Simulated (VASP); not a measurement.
Set up this calculation in VASP 6.6.1, as the native input.

| Item | Value |
| --- | --- |
| Task | single point |
| Functional | PBE |
| Potentials or basis | VASP PAW PBE potentials, release 64 (Pt, Sc_sv) |
| Cutoff | 520 eV |
| k mesh | 2 × 2 × 2 |
| Occupations | methfessel-paxton, width 0.15 eV |
| Spin | no spin polarisation |
| Dipole correction | no |
| Further INCAR settings | LREAL = Auto; ALGO = Fast; EDIFF = 1e-06; NBANDS = 92 |

The structure of Sc8Pt7 (a cell with a defect) lies in POSCAR:

```
Sc8Pt7
1.0
    6.5570800000      0.0000000000      0.0000000000
    0.0000000000      6.5570800000      0.0000000000
    0.0000000000      0.0000000000      6.5570800000
Pt Sc
7 8
Direct
   -0.0151280753      0.0162108744      0.0060183801
    0.0145044746     -0.0135540515      0.5132774040
    0.0178962282      0.5039377284     -0.0039819554
   -0.0150745454      0.4932781055      0.4837686897
    0.4972490804     -0.0170234312     -0.0039326957
    0.5072796123      0.0162125519      0.4836741354
    0.4972146138      0.5039311706      0.5166696151
    0.2422133023      0.2455928554      0.2540772722
    0.2476674068      0.2457749486      0.7464749553
    0.2477127014      0.7532769159      0.2541158564
    0.2506975666      0.7503690667      0.7494808665
    0.7514555259      0.2495508672      0.2502238801
    0.7552790266      0.2456201541      0.7410412867
    0.7554780482      0.7586942664      0.2542447248
    0.7552997676      0.7532703581      0.7465184198
```

These files were run (other wordings do the same):

INCAR

```
PREC = Accurate
ENCUT = 520
EDIFF = 1E-6
ISMEAR = 1
SIGMA = 0.15
LREAL = Auto
LASPH = True
NELM = 60
ALGO = Fast
ISIF = 2
LWAVE = False
LCHARG = True
GGA = PE
LELF = True
LVHAR = True
NBANDS = 92
```

KPOINTS

```
regular mesh
0
Gamma
  2 2 2
```

Potentials or basis: VASP PAW PBE potentials, release 64 (Pt, Sc_sv).

Launch:

```console
$ cat potpaw_PBE.64/Pt/POTCAR potpaw_PBE.64/Sc_sv/POTCAR > POTCAR
$ mpirun -np 1 vasp_std > vasp.out
```

It gave:

```
Pressure               : 3.6 GPa
Largest force          : 0.064 eV/Å
Band gap on the k mesh : none (metal or under the smearing width)
```

Caveat: the k mesh is coarse (spacing up to 0.48 Å⁻¹), so the values aren't converged.

It took 6 min on 1 thread of AMD EPYC 9R45 96-Core Processor (Zen 5), on a shared host, peak memory 0.4 GiB.
